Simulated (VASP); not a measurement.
# LiMg (R-3m) in VASP: a series of runs

Runs on LiMg. Level: PBEsol. Tasks: single point.

Everything below comes from runs of VASP 6.6.1. Logs are shortened: lines on timing, memory, paths and dates and some standing lists are left out, and cuts for length are marked.

## 1. The cell of the first run

It takes space group R-3m (No. 166, trigonal). Conventional cell: a = 3.004 Å, b = 3.004 Å, c = 15.129 Å, α = 90.00°, β = 90.00°, γ = 120.00°. Within 4.0 Å of Li (site symmetry -3m) lie 6 Li at 3.00 Å and 6 Mg at 3.06 Å. Within 4.0 Å of Mg (site symmetry -3m) lie 6 Mg at 3.00 Å and 6 Li at 3.06 Å.

## 2. Single point, PBEsol (biaxial strain in the a-b plane: -3.0 %, then relaxed in part)

INCAR reads:

```
SYSTEM = LiMg
ALGO = Fast ; EDIFF = 1E-6
ENCUT = 520 ; GGA = PS
ISIF = 2 ; ISMEAR = 0
LASPH = .TRUE. ; LCHARG = .FALSE.
LREAL = .FALSE. ; LWAVE = .FALSE.
NBANDS = 16 ; NELM = 60
PREC = Accurate ; SIGMA = 0.1
```

KPOINTS reads:

```
k-points
0
G
  15 15 4
  0 0 0
```

POSCAR reads:

```
LiMg
1.0
    3.0037023120      0.0000000000      0.0000000000
   -1.5018511560      2.6012825076      0.0000000000
    0.0000000000      0.0000000000     15.1291372572
Li Mg
3 3
Direct
    0.0000000000      0.0000000000      0.0000000000
    0.6666666667      0.3333333333      0.3333333333
    0.3333333333      0.6666666667      0.6666666667
    0.6666666667      0.3333333333      0.8333333333
    0.3333333333      0.6666666667      0.1666666667
    0.0000000000      0.0000000000      0.5000000000
```

Potentials or basis: VASP PAW PBE potentials, release 64 (Li_sv, Mg).

Run with:

```sh
cat potpaw_PBE.64/Li_sv/POTCAR potpaw_PBE.64/Mg/POTCAR > POTCAR
mpirun -np 1 vasp_std > vasp.out
```

OUTCAR:

```text
SYSTEM = LiMg
   EDIFF = 1E-6
   ENCUT = 520
   GGA = PS
   ISIF = 2
   ISMEAR = 0
   LASPH = .TRUE.
   LREAL = .FALSE.
   NELM = 60
   PREC = Accurate

 ion  position               nearest neighbor table
   1  0.000  0.000  0.000-   4 3.06   5 3.06   4 3.06   5 3.06   4 3.06   5 3.06
   2  0.667  0.333  0.333-   5 3.06   5 3.06   5 3.06   6 3.06   6 3.06   6 3.06
   3  0.333  0.667  0.667-   4 3.06   4 3.06   4 3.06   6 3.06   6 3.06   6 3.06
   4  0.667  0.333  0.833-   3 3.06   3 3.06   3 3.06   1 3.06   1 3.06   1 3.06
   5  0.333  0.667  0.167-   2 3.06   2 3.06   2 3.06   1 3.06   1 3.06   1 3.06
   6  0.000  0.000  0.500-   2 3.06   3 3.06   2 3.06   3 3.06   2 3.06   3 3.06

  LATTYP: Found a hexagonal cell.
 ALAT       =     3.0037023120
 C/A-ratio  =     5.0368297806

  Lattice vectors:

 A1 = (   3.0037023120,   0.0000000000,   0.0000000000)
 A2 = (  -1.5018511560,   2.6012825076,   0.0000000000)
 A3 = (   0.0000000000,   0.0000000000,  15.1291372572)

Analysis of symmetry for initial positions (statically):
=====================================================================
 Subroutine PRICEL returns following result:

  LATTYP: Found a trigonal (rhomboedric) cell.
 ALAT       =     5.3328903653
 COS(alpha) =     0.8413798081

  Lattice vectors:

 A1 = (   1.5018511558,  -0.8670941691,  -5.0430457519)
 A2 = (  -1.5018511557,  -0.8670941694,  -5.0430457534)
 A3 = (  -0.0000000002,   1.7341883385,  -5.0430457519)

   3 primitive cells build up your supercell.

 Routine SETGRP: Setting up the symmetry group for a
 hexagonal supercell.

 Subroutine GETGRP returns: Found 12 space group operations
 (whereof 12 operations were pure point group operations)
 out of a pool of 24 trial point group operations.

The static configuration has the point symmetry D_3d.

Analysis of symmetry for dynamics (positions and initial velocities):
=====================================================================
 Subroutine PRICEL returns following result:

  LATTYP: Found a trigonal (rhomboedric) cell.
 ALAT       =     5.3328903653
 COS(alpha) =     0.8413798081

  Lattice vectors:

 A1 = (   1.5018511558,  -0.8670941691,  -5.0430457519)
 A2 = (  -1.5018511557,  -0.8670941694,  -5.0430457534)
 A3 = (  -0.0000000002,   1.7341883385,  -5.0430457519)

   3 primitive cells build up your supercell.

 Routine SETGRP: Setting up the symmetry group for a
 hexagonal supercell.

 Subroutine GETGRP returns: Found 12 space group operations
 (whereof 12 operations were pure point group operations)
 out of a pool of 24 trial point group operations.

The dynamic configuration has the point symmetry D_3d.

 Subroutine INISYM returns: Found 12 space group operations
 (whereof 12 operations are pure point group operations),
 and found     3 'primitive' translations

----------------------------------------------------------------------------------------

                                     Primitive cell

  volume of cell :      39.4037

  direct lattice vectors                    reciprocal lattice vectors
     1.501851156 -0.867094169 -5.043045752     0.332922472 -0.192212879 -0.066097622
    -1.501851156 -0.867094169 -5.043045753    -0.332922472 -0.192212879 -0.066097622
    -0.000000000  1.734188338 -5.043045752     0.000000000  0.384425758 -0.066097622

  length of vectors
     5.332890365  5.332890367  5.332890365     0.390066737  0.390066737  0.390066737

  position of ions in fractional coordinates (direct lattice)
     0.000000000  0.000000000  0.000000000
     0.500000000  0.500000000  0.500000000

  ion indices of the primitive-cell ions
   primitive index   ion index
                 1           1
                 2           4

----------------------------------------------------------------------------------------

 KPOINTS: k-points

Automatic generation of k-mesh.
 Grid dimensions read from file:
 generate k-points for:   15   15    4

 Generating k-lattice:

  Cartesian coordinates                     Fractional coordinates (reciprocal lattice)
     0.022194831  0.012814192  0.000000000     0.066666667  0.000000000  0.000000000
     0.000000000  0.025628384  0.000000000     0.000000000  0.066666667  0.000000000
     0.000000000  0.000000000  0.016524406     0.000000000  0.000000000  0.250000000

  Length of vectors
     0.025628384  0.025628384  0.016524406

  Shift w.r.t. Gamma in fractional coordinates (k-lattice)
     0.000000000  0.000000000  0.000000000

 Subroutine IBZKPT returns following result:
 ===========================================

 Found    100 irreducible k-points:

 Following reciprocal coordinates:
            Coordinates               Weight
  0.000000  0.000000  0.000000      1.000000
  0.066667 -0.000000  0.000000      6.000000
  0.133333  0.000000  0.000000      6.000000
  0.200000 -0.000000  0.000000      6.000000
  0.266667  0.000000  0.000000      6.000000
  0.333333  0.000000  0.000000      6.000000
[... 16 lines left out ...]
  0.333333  0.200000  0.000000     12.000000
  0.400000  0.200000  0.000000      6.000000
 [... further k-points ...]
   k-points           NKPTS =    100   k-points in BZ     NKDIM =    100   number of bands    NBANDS=     16
   number of dos      NEDOS =    301   number of ions     NIONS =      6
   total plane-waves  NPLWV =  69120
   dimension x,y,z NGX =    24 NGY =   24 NGZ =  120
   dimension x,y,z NGXF=    48 NGYF=   48 NGZF=  240
   ions per type =               3   3
   NGX,Y,Z   is equivalent  to a cutoff of  13.28, 13.28, 13.19 a.u.
   NGXF,Y,Z  is equivalent  to a cutoff of  26.57, 26.57, 26.37 a.u.
 SYSTEM =  LiMg
   PREC   = accura    normal or accurate (medium, high low for compatibility)
   ISTART =      0    job   : 0-new  1-cont  2-samecut
   ICHARG =      2    charge: 1-file 2-atom 10-const
   ISPIN  =      1    spin polarized calculation?
   LNONCOLLINEAR =      F non collinear calculations
   LSORBIT =      F    spin-orbit coupling
   LASPH  =      T    aspherical Exc in radial PAW
   ENCUT  =  520.0 eV  38.22 Ry    6.18 a.u.   5.58  5.58 28.13*2*pi/ulx,y,z
   NELM   =     60;   NELMIN=  2; NELMDL= -5     # of ELM steps
   EDIFF  = 0.1E-05   stopping-criterion for ELM
   LREAL  =      F    real-space projection
[... 7 lines left out ...]
   TEBEG  =    0.0;   TEEND  =   0.0 temperature during run
   PSTRESS=    0.0 pullay stress
   NELECT =      15.0000    total number of electrons
   NUPDOWN=      -1.0000    fix difference up-down
   EMIN   =  10.00;   EMAX   =-10.00  energy-range for DOS
   EFERMI =   0.00;   METHOD = LEGACY
   ISMEAR =     0;   SIGMA  =   0.10  broadening in eV -4-tet -1-fermi 0-gaus
   EFERMI_NEDOS =   21; number of points for ismear=-14 and -15
   IALGO  =     68    algorithm
   IMIX   =      4    mixing-type and parameters
     AMIX     =   0.40;   BMIX     =  1.00
     AMIX_MAG =   1.60;   BMIX_MAG =  1.00
  volume/ion in A,a.u.               =      19.70       132.95
  Fermi-wavevector in a.u.,A,eV,Ry     =   0.822657  1.554597  9.207952  0.676765
  Thomas-Fermi vector in A             =   1.934031
   LORBIT       =      0    0 simple, 1 ext, 2 COOP (PROOUT), +10 PAW based schemes
   GGA     = PS    functional components
   LHFCALC =     F    Hartree Fock is set to
   AEXX    =    0.0000 exact exchange contribution
   IVDW    =     0    specifies the selected vdW correction
   LEPSILON=     F    determine dielectric tensor
   LRPA    =     F    only Hartree local field effects (RPA)
 non-spin polarized calculation
 RMM-DIIS sequential band-by-band and
 Gauss-broadening in eV      SIGMA  =   0.10
  energy-cutoff  :      520.00
  volume of cell :      118.21
 maximum number of plane-waves:      3248
 NGX is ok and might be reduce to    24
   NGX = 11   NGY = 11   NGZ = 57

 number of electron      15.0000030 magnetization

 Free energy of the ion-electron system (eV)
  ---------------------------------------------------
  ext. energy  EPLUGINS =         0.00000000
  ---------------------------------------------------
  free energy    TOTEN  =       -11.21702248 eV

  energy without entropy =      -11.20566194  energy(sigma->0) =      -11.21134221

 E-fermi :   1.9380     XC(G=0):  -8.1057

 val. band max:        1.9355300523   @ k =   0.4667  -0.0000   0.2500
 cond. band min:       1.9765482866   @ k =   0.1333   0.1333   0.0000
 fundamental gap:      0.0410182343
 Fermi energy:         1.9380326622

 k-point     1 :       0.0000    0.0000    0.0000
  band No.  band energies     occupation
      1     -43.7067      2.00000
      2     -43.7067      2.00000
      3     -43.7066      2.00000
      4      -4.0021      2.00000
      5      -3.6963      2.00000
      6      -3.6963      2.00000
[... 8 lines left out ...]
     15      14.5858      0.00000
     16      14.5858      0.00000

 k-point     2 :       0.0667   -0.0000    0.0000
  band No.  band energies     occupation
      1     -43.7060      2.00000
      2     -43.7060      2.00000
      3     -43.7060      2.00000
      4      -3.9087      2.00000
      5      -3.5997      2.00000
      6      -3.5997      2.00000
[... 8 lines left out ...]
     15      13.3512      0.00000
     16      13.8850      0.00000

 k-point     3 :       0.1333    0.0000    0.0000
  band No.  band energies     occupation
      1     -43.7040      2.00000
      2     -43.7040      2.00000
      3     -43.7040      2.00000
      4      -3.6294      2.00000
      5      -3.3107      2.00000
      6      -3.3107      2.00000
[... 8 lines left out ...]
     15      11.6133      0.00000
     16      11.8132      0.00000

 k-point     4 :       0.2000   -0.0000    0.0000
  band No.  band energies     occupation
      1     -43.7011      2.00000
      2     -43.7011      2.00000
      3     -43.7011      2.00000
      4      -3.1664      2.00000
      5      -2.8323      2.00000
      6      -2.8320      2.00000
[... 8 lines left out ...]
     15       9.7076      0.00000
     16      11.1905      0.00000
[... 324 lines left out ...]
 k-point    22 :       0.2667    0.2000    0.0000
  band No.  band energies     occupation
      1     -43.6915      2.00000
      2     -43.6915      2.00000
      3     -43.6915      2.00000
      4      -0.6334      2.00000
      5      -0.2328      2.00000
      6      -0.2266      2.00000
[... 8 lines left out ...]
     15       6.6137      0.00000
     16       7.1408      0.00000

 k-point    23 :       0.3333    0.2000    0.0000
  band No.  band energies     occupation
      1     -43.6899      2.00000
      2     -43.6899      2.00000
      3     -43.6899      2.00000
      4       0.4147      2.00000
      5       0.8016      2.00000
      6       0.8476      2.00000
[... 8 lines left out ...]
     15       5.9813      0.00000
     16       6.2002      0.00000

 k-point    24 :       0.4000    0.2000    0.0000
  band No.  band energies     occupation
      1     -43.6894      2.00000
      2     -43.6893      2.00000
      3     -43.6893      2.00000
      4       1.5637      2.00000
      5       1.5741      2.00000
      6       1.5741      2.00000
[... 8 lines left out ...]
     15       5.8880      0.00000
     16       6.6185      0.00000

 [... further k-points ...]
[... 5 lines left out ...]
  --------------------------------------------------------------------------------------
  -------------------------------------------------------------------------------------
  Total        1.9211251      1.9211251     -0.0259822      0.0000000      0.0000000      0.0000000
  in kB       26.0380023     26.0380023     -0.3521509      0.0000000      0.0000000      0.0000000
  external PRESSURE =      17.2412846 kB  Pullay stress =       0.0000000 kB

 VOLUME and BASIS-vectors are now :
 -----------------------------------------------------------------------------
  energy-cutoff  :      520.00
  volume of cell :      118.21
      direct lattice vectors                 reciprocal lattice vectors
     3.003702312  0.000000000  0.000000000     0.332922472  0.192212879  0.000000000
    -1.501851156  2.601282508  0.000000000     0.000000000  0.384425758  0.000000000
     0.000000000  0.000000000 15.129137257     0.000000000  0.000000000  0.066097622

 POSITION                                       TOTAL-FORCE (eV/Angst)
 -----------------------------------------------------------------------------------
      0.00000      0.00000      0.00000        -0.000000      0.000000     -0.000000
      1.50185      0.86709      5.04305        -0.000000     -0.000000      0.000000
     -0.00000      1.73419     10.08609        -0.000000      0.000000     -0.000000
      1.50185      0.86709     12.60761         0.000000      0.000000     -0.000000
     -0.00000      1.73419      2.52152         0.000000      0.000000     -0.000000
      0.00000      0.00000      7.56457         0.000000      0.000000     -0.000000
 -----------------------------------------------------------------------------------
    total drift:                                0.000000      0.000000      0.000000

  FREE ENERGIE OF THE ION-ELECTRON SYSTEM (eV)
  ---------------------------------------------------
  free  energy   TOTEN  =       -11.2170224808 eV

  energy  without entropy=      -11.2056619388  energy(sigma->0) =      -11.21134221
```

Run time: 2.8 min. Hardware: 1 thread of Intel Xeon 6975P-C (Granite Rapids), shared host; peak memory 0.34 GiB.

Results:

| Quantity | Value |
| --- | --- |
| Free energy | -11.2170 eV |
| Band gap on the k mesh | zero (an odd number of electrons rules out a gap without spin polarisation) |

Caveat: the cell differs from its parent crystal (biaxial strain in the a-b plane: -3.0 %, then relaxed in part); the cutoff is under 1.25 times the usual one of these potentials, so pressure, stress and relaxed cells hold a basis-set (Pulay) error; the PAW data sets were made with another functional, which shifts forces and pressure a little.

## 3. Single point, PBEsol (biaxial strain in the a-b plane: -3.0 %)

INCAR reads:

```
PREC     = Accurate       # precision mode
ENCUT    = 520            # plane-wave cutoff, eV
EDIFF    = 1E-6           # SCF threshold, eV
ISMEAR   = 0              # smearing method
SIGMA    = 0.1            # smearing width, eV
LREAL    = False          # projectors in reciprocal space
LASPH    = True           # aspherical terms in the spheres
NELM     = 60             # most SCF steps
ALGO     = Fast           # electronic algorithm
ISIF     = 2              # what is computed and relaxed
LWAVE    = False          # write WAVECAR
LCHARG   = False          # write CHGCAR
GGA      = PS             # functional
NBANDS   = 16             # bands
```

KPOINTS reads:

```
regular mesh
0
Gamma
  15 15 4
```

POSCAR: that of step 2 with these lines changed.

```diff
@@ -4,3 +4,3 @@
    -1.5018511560      2.6012825076      0.0000000000
-    0.0000000000      0.0000000000     15.1291372572
+    0.0000000000      0.0000000000     15.3221825474
 Li Mg
```

Potentials or basis: VASP PAW PBE potentials, release 64 (Li_sv, Mg).

Run with:

```sh
cat potpaw_PBE.64/Li_sv/POTCAR potpaw_PBE.64/Mg/POTCAR > POTCAR
mpirun -np 1 vasp_std > vasp.out
```

Run time: 2.4 min. Hardware: 1 thread of Intel Xeon 6975P-C (Granite Rapids), shared host; peak memory 0.35 GiB.

Results (log left out):

| Property | Result |
| --- | --- |
| Free energy | -11.2134 eV |
| Band gap on the k mesh | zero (an odd number of electrons rules out a gap without spin polarisation) |

Levels at points of the mesh, in eV from the Fermi level:
```tsv
k point	band 4	band 5	band 6	band 7	band 8	band 9	band 10	band 11	band 12	band 13
(0.00, 0.00, 0.00)	-5.92	-5.63	-5.63	-2.74	-2.74	-1.13	0.90	3.81	3.81	9.00
(0.00, 0.00, 0.50)	-5.83	-5.83	-5.49	-3.12	-1.84	-1.84	1.93	1.93	5.41	7.11
```

Caveat: the cell differs from its parent crystal (biaxial strain in the a-b plane: -3.0 %); the cutoff is under 1.25 times the usual one of these potentials, so pressure, stress and relaxed cells hold a basis-set (Pulay) error; the PAW data sets were made with another functional, which shifts forces and pressure a little.

The gap in the log of VASP goes by the Fermi energy; the results here count the filled bands.